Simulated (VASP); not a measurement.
# BiClO (P4/nmm) in VASP: further runs

The runs below take BiClO through single point, with PBEsol.

Everything below comes from runs of VASP 6.6.1. Logs are shortened: lines on timing, memory, paths and dates and some standing lists are left out, and cuts for length are marked.

### 1 The cell of the first run

It takes space group P4/nmm (No. 129, tetragonal). The conventional cell has a = 3.878 Å, b = 3.878 Å, c = 7.357 Å, α = 90.00°, β = 90.00°, γ = 90.00°. Within 3.1 Å of Bi (site symmetry 4mm) lie 4 O at 2.31 Å and 4 Cl at 3.04 Å. Cl (site symmetry 4mm) has 6 Bi at 3.04 to 3.84 Å and 4 O at 3.23 Å and 8 Cl at 3.51 to 3.88 Å within 4.0 Å. O (site symmetry -4m2) has 4 Bi at 2.31 Å and 4 O at 2.74 Å within 3.1 Å.

### 2 Single point, PBEsol

The input, INCAR:

```
PREC = Accurate
ENCUT = 600
EDIFF = 1E-6
ISMEAR = 0
SIGMA = 0.02
LREAL = False
LASPH = True
NELM = 120
ALGO = Normal
ISIF = 2
LWAVE = False
LCHARG = False
GGA = PS
NBANDS = 37
GGA_COMPAT = False
```

The input, KPOINTS:

```
regular mesh
0
Gamma
  6 6 4
```

The input, POSCAR:

```
BiClO
1.0
    3.8783960917      0.0000000000      0.0000000000
    0.0000000000      3.8783960917      0.0000000000
    0.0000000000      0.0000000000      7.3573639505
Bi Cl O
2 2 2
Direct
    0.5000000000      0.0000000000      0.3285964919
    0.0000000000      0.5000000000      0.6714035081
    0.0000000000      0.5000000000      0.1494155556
    0.5000000000      0.0000000000      0.8505844444
    0.0000000000      0.0000000000      0.5000000000
    0.5000000000      0.5000000000      0.5000000000
```

Potentials or basis: VASP PAW PBE potentials, release 64 (Bi_d, Cl, O).

Command:

```
$ cat potpaw_PBE.64/Bi_d/POTCAR potpaw_PBE.64/Cl/POTCAR potpaw_PBE.64/O/POTCAR > POTCAR
$ mpirun -np 1 vasp_std > vasp.out
```

OUTCAR:

```text
PREC = Accurate
   ENCUT = 600
   EDIFF = 1E-6
   ISMEAR = 0
   LREAL = False
   LASPH = True
   NELM = 120
   ISIF = 2
   GGA = PS

 ion  position               nearest neighbor table
   1  0.500  0.000  0.329-   5 2.31   6 2.31   6 2.31   5 2.31   3 3.04   3 3.04   3 3.04   3 3.04
                             2 3.73   2 3.73   2 3.73   2 3.73
   2  0.000  0.500  0.671-   5 2.31   6 2.31   5 2.31   6 2.31   4 3.04   4 3.04   4 3.04   4 3.04
                             1 3.73   1 3.73   1 3.73   1 3.73
   3  0.000  0.500  0.149-   1 3.04   1 3.04   1 3.04   1 3.04
   4  0.500  0.000  0.851-   2 3.04   2 3.04   2 3.04   2 3.04
   5  0.000  0.000  0.500-   1 2.31   2 2.31   2 2.31   1 2.31
   6  0.500  0.500  0.500-   1 2.31   2 2.31   1 2.31   2 2.31

  LATTYP: Found a simple tetragonal cell.
 ALAT       =     3.8783960917
 C/A-ratio  =     1.8970120061

  Lattice vectors:

 A1 = (   3.8783960917,   0.0000000000,   0.0000000000)
 A2 = (   0.0000000000,   3.8783960917,   0.0000000000)
 A3 = (   0.0000000000,   0.0000000000,   7.3573639505)

Analysis of symmetry for initial positions (statically):
=====================================================================
 Subroutine PRICEL returns:
 Original cell was already a primitive cell.

 Routine SETGRP: Setting up the symmetry group for a
 simple tetragonal supercell.

 Subroutine GETGRP returns: Found 16 space group operations
 (whereof  8 operations were pure point group operations)
 out of a pool of 16 trial point group operations.

The static configuration has the point symmetry D_2d.
 The point group associated with its full space group is D_4h.

Analysis of symmetry for dynamics (positions and initial velocities):
=====================================================================
 Subroutine PRICEL returns:
 Original cell was already a primitive cell.

 Routine SETGRP: Setting up the symmetry group for a
 simple tetragonal supercell.

 Subroutine GETGRP returns: Found 16 space group operations
 (whereof  8 operations were pure point group operations)
 out of a pool of 16 trial point group operations.

The dynamic configuration has the point symmetry D_2d.
 The point group associated with its full space group is D_4h.

 Subroutine INISYM returns: Found 16 space group operations
 (whereof  8 operations are pure point group operations),
 and found     1 'primitive' translations

----------------------------------------------------------------------------------------
[... 105 lines left out ...]
   IBRION =     -1    ionic relax: 0-MD 1-quasi-New 2-CG
   NFREE  =      0    steps in history (QN), initial steepest desc. (CG)
   ISIF   =      2    stress and relaxation
   ISYM   =      2    0-nonsym 1-usesym 2-fastsym
   POTIM  = 0.5000    time-step for ionic-motion
   TEBEG  =    0.0;   TEEND  =   0.0 temperature during run
   PSTRESS=    0.0 pullay stress
   NELECT =      56.0000    total number of electrons
   NUPDOWN=      -1.0000    fix difference up-down
   EMIN   =  10.00;   EMAX   =-10.00  energy-range for DOS
   EFERMI =   0.00;   METHOD = LEGACY
   ISMEAR =     0;   SIGMA  =   0.02  broadening in eV -4-tet -1-fermi 0-gaus
   EFERMI_NEDOS =   21; number of points for ismear=-14 and -15
   IALGO  =     38    algorithm
   IMIX   =      4    mixing-type and parameters
     AMIX     =   0.40;   BMIX     =  1.00
     AMIX_MAG =   1.60;   BMIX_MAG =  1.00
  volume/ion in A,a.u.               =      18.44       124.47
  Fermi-wavevector in a.u.,A,eV,Ry     =   1.304554  2.465249 23.155219  1.701861
  Thomas-Fermi vector in A             =   2.435482
   LORBIT       =      0    0 simple, 1 ext, 2 COOP (PROOUT), +10 PAW based schemes
   GGA     = PS    functional components
   LHFCALC =     F    Hartree Fock is set to
   AEXX    =    0.0000 exact exchange contribution
   IVDW    =     0    specifies the selected vdW correction
   LEPSILON=     F    determine dielectric tensor
   LRPA    =     F    only Hartree local field effects (RPA)
 non-spin polarized calculation
 Gauss-broadening in eV      SIGMA  =   0.02
  energy-cutoff  :      600.00
  volume of cell :      110.67
 maximum number of plane-waves:      3728
 NGX is ok and might be reduce to    32
   NGX = 15   NGY = 15   NGZ = 29

 number of electron      55.9999986 magnetization

 Free energy of the ion-electron system (eV)
  ---------------------------------------------------
  ext. energy  EPLUGINS =         0.00000000
  ---------------------------------------------------
  free energy    TOTEN  =       -30.87308035 eV

  energy without entropy =      -30.87308035  energy(sigma->0) =      -30.87308035

 E-fermi :   4.8381     XC(G=0): -10.5600

 val. band max:        4.6833237787   @ k =   0.3333   0.0000   0.5000
 cond. band min:       7.2513135706   @ k =   0.0000   0.0000   0.5000
 fundamental gap:      2.5679897919
 Fermi energy:         4.8380992649

 k-point     1 :       0.0000    0.0000    0.0000
  band No.  band energies     occupation
      1     -17.1275      2.00000
      2     -16.9195      2.00000
      3     -16.9195      2.00000
      4     -16.9157      2.00000
      5     -16.9091      2.00000
      6     -16.8740      2.00000
[... 949 lines left out ...]
     36      14.8542      0.00000
     37      15.6677      0.00000

 [... further k-points ...]

------------------------ aborting loop because EDIFF is reached ----------------------------------------

  FORCE on cell =-STRESS in cart. coord.  units (eV):
  Direction    XX          YY          ZZ          XY          YZ          ZX
  --------------------------------------------------------------------------------------
  -------------------------------------------------------------------------------------
  Total        0.1333296      0.1333296      0.1343739      0.0000000      0.0000000      0.0000000
  in kB        1.9302374      1.9302374      1.9453551      0.0000000      0.0000000      0.0000000
  external PRESSURE =       1.9352766 kB  Pullay stress =       0.0000000 kB

 VOLUME and BASIS-vectors are now :
 -----------------------------------------------------------------------------
  energy-cutoff  :      600.00
  volume of cell :      110.67
      direct lattice vectors                 reciprocal lattice vectors
     3.878396092  0.000000000  0.000000000     0.257838544  0.000000000  0.000000000
     0.000000000  3.878396092  0.000000000     0.000000000  0.257838544  0.000000000
     0.000000000  0.000000000  7.357363950     0.000000000  0.000000000  0.135918246

 POSITION                                       TOTAL-FORCE (eV/Angst)
 -----------------------------------------------------------------------------------
      1.93920      0.00000      2.41760         0.000000      0.000000     -0.059579
      0.00000      1.93920      4.93976        -0.000000      0.000000      0.059579
      0.00000      1.93920      1.09930        -0.000000      0.000000     -0.004405
      1.93920      0.00000      6.25806        -0.000000      0.000000      0.004405
      0.00000      0.00000      3.67868        -0.000000      0.000000     -0.000000
      1.93920      1.93920      3.67868        -0.000000     -0.000000     -0.000000
 -----------------------------------------------------------------------------------
    total drift:                                0.000000      0.000000      0.000000

  FREE ENERGIE OF THE ION-ELECTRON SYSTEM (eV)
  ---------------------------------------------------
  free  energy   TOTEN  =       -30.8730803475 eV

  energy  without entropy=      -30.8730803475  energy(sigma->0) =      -30.87308035
```

stdout:

```text
POSCAR found type information on POSCAR BiClO
 POSCAR found :  3 types and       6 ions
 scaLAPACK will be used
 -----------------------------------------------------------------------------
|                                                                             |
|                                                                             |
|     You enforced a specific xc type in the INCAR file but a different       |
|     I HOPE YOU KNOW WHAT YOU ARE DOING!                                     |
|                                                                             |
 -----------------------------------------------------------------------------

 LDA part: xc-table for (Slater+PW92), standard interpolation
 POSCAR, INCAR and KPOINTS ok, starting setup
 FFT: planning ... GRIDC
 FFT: planning ... GRID_SOFT
 FFT: planning ... GRID
 WAVECAR not read
 entering main loop
```

It took 3.1 min on 1 thread of Intel Xeon 8481C, shared host; peak memory 0.31 GiB.

Results:

```yaml
Free_energy: -30.8731 eV
Pressure: 0.2 GPa
Largest_force: 0.060 eV/Å
Band_gap_on_the_k_mesh: 2.57 eV (least direct gap 2.91 eV)
```

Forces in eV/Å, atoms in the order of the input:
```
Bi   0.000  0.000 -0.060
Bi   0.000  0.000  0.060
Cl   0.000  0.000 -0.004
Cl   0.000  0.000  0.004
O    0.000  0.000  0.000
O    0.000  0.000  0.000
```

Levels at points of the mesh, in eV from the valence-band top:
| k point | band 25 | band 26 | band 27 | band 28 | band 29 | band 30 | band 31 | band 32 |
| --- | --- | --- | --- | --- | --- | --- | --- | --- |
| (0.00, 0.00, 0.00) | -1.06 | -1.06 | -0.94 | -0.76 | 3.09 | 3.77 | 5.37 | 5.37 |
| (0.50, 0.00, 0.00) | -0.90 | -0.90 | -0.03 | -0.03 | 4.58 | 4.58 | 5.22 | 5.22 |
| (0.50, 0.50, 0.00) | -0.71 | -0.71 | -0.59 | -0.59 | 4.13 | 4.13 | 5.83 | 5.83 |
| (0.00, 0.00, 0.50) | -0.81 | -0.81 | -0.37 | -0.35 | 2.57 | 2.97 | 5.38 | 5.38 |
| (0.50, 0.00, 0.50) | -0.69 | -0.69 | -0.03 | -0.03 | 4.38 | 4.38 | 5.31 | 5.31 |
| (0.50, 0.50, 0.50) | -1.41 | -1.41 | -0.59 | -0.59 | 4.54 | 4.54 | 6.07 | 6.07 |

Caveat: the PAW data sets were made with another functional, which shifts forces and pressure a little; spin-orbit coupling is left out, which moves the levels of the heavy elements.

### 3 Single point, PBEsol

The input, INCAR:

```
SYSTEM = BiClO
ALGO     = Normal         ! electronic algorithm
EDIFF    = 1E-6           ! SCF threshold, eV
ENCUT    = 600            ! plane-wave cutoff, eV
GGA      = PS             ! functional
GGA_COMPAT= .False.      
ISIF     = 2              ! what is computed and relaxed
ISMEAR   = 0              ! smearing method
LASPH    = .True.         ! aspherical terms in the spheres
LCHARG   = .False.        ! write CHGCAR
LREAL    = .False.        ! projectors in reciprocal space
LWAVE    = .False.        ! write WAVECAR
NBANDS   = 37             ! bands
NELM     = 120            ! most SCF steps
PREC     = Accurate       ! precision mode
SIGMA    = 0.02           ! smearing width, eV
```

The input, KPOINTS:

```
k-points
0
Gamma
  6 6 4
  0 0 0
```

POSCAR is that of step 2.

Potentials or basis: VASP PAW PBE potentials, release 64 (Bi_d, Cl, O).

Command:

```
$ cat potpaw_PBE.64/Bi_d/POTCAR potpaw_PBE.64/Cl/POTCAR potpaw_PBE.64/O/POTCAR > POTCAR
$ mpirun -np 1 vasp_std > vasp.out
```

It took 2.3 min on 1 thread of Intel Xeon 8481C, shared host; peak memory 0.31 GiB.

The run converged. Its results:

| Item | Value |
| --- | --- |
| Free energy | -30.8731 eV |
| Pressure | 0.2 GPa |
| Largest force | 0.060 eV/Å |
| Band gap on the k mesh | 2.57 eV (least direct gap 2.91 eV) |

Forces on the atoms (eV/Å):
```
Bi   0.000  0.000 -0.060
Bi   0.000  0.000  0.060
Cl   0.000  0.000 -0.004
Cl   0.000  0.000  0.004
O    0.000  0.000  0.000
O    0.000  0.000  0.000
```

Levels at points of the mesh, in eV from the valence-band top:
| k point | band 26 | band 27 | band 28 | band 29 | band 30 | band 31 |
| --- | --- | --- | --- | --- | --- | --- |
| (0.00, 0.00, 0.00) | -1.06 | -0.94 | -0.76 | 3.09 | 3.77 | 5.37 |
| (0.50, 0.00, 0.00) | -0.90 | -0.03 | -0.03 | 4.58 | 4.58 | 5.22 |
| (0.50, 0.50, 0.00) | -0.71 | -0.59 | -0.59 | 4.13 | 4.13 | 5.83 |
| (0.00, 0.00, 0.50) | -0.81 | -0.37 | -0.35 | 2.57 | 2.97 | 5.38 |
| (0.50, 0.00, 0.50) | -0.69 | -0.03 | -0.03 | 4.38 | 4.38 | 5.31 |
| (0.50, 0.50, 0.50) | -1.41 | -0.59 | -0.59 | 4.54 | 4.54 | 6.07 |

Caveat: the PAW data sets were made with another functional, which shifts forces and pressure a little; spin-orbit coupling is left out, which moves the levels of the heavy elements.
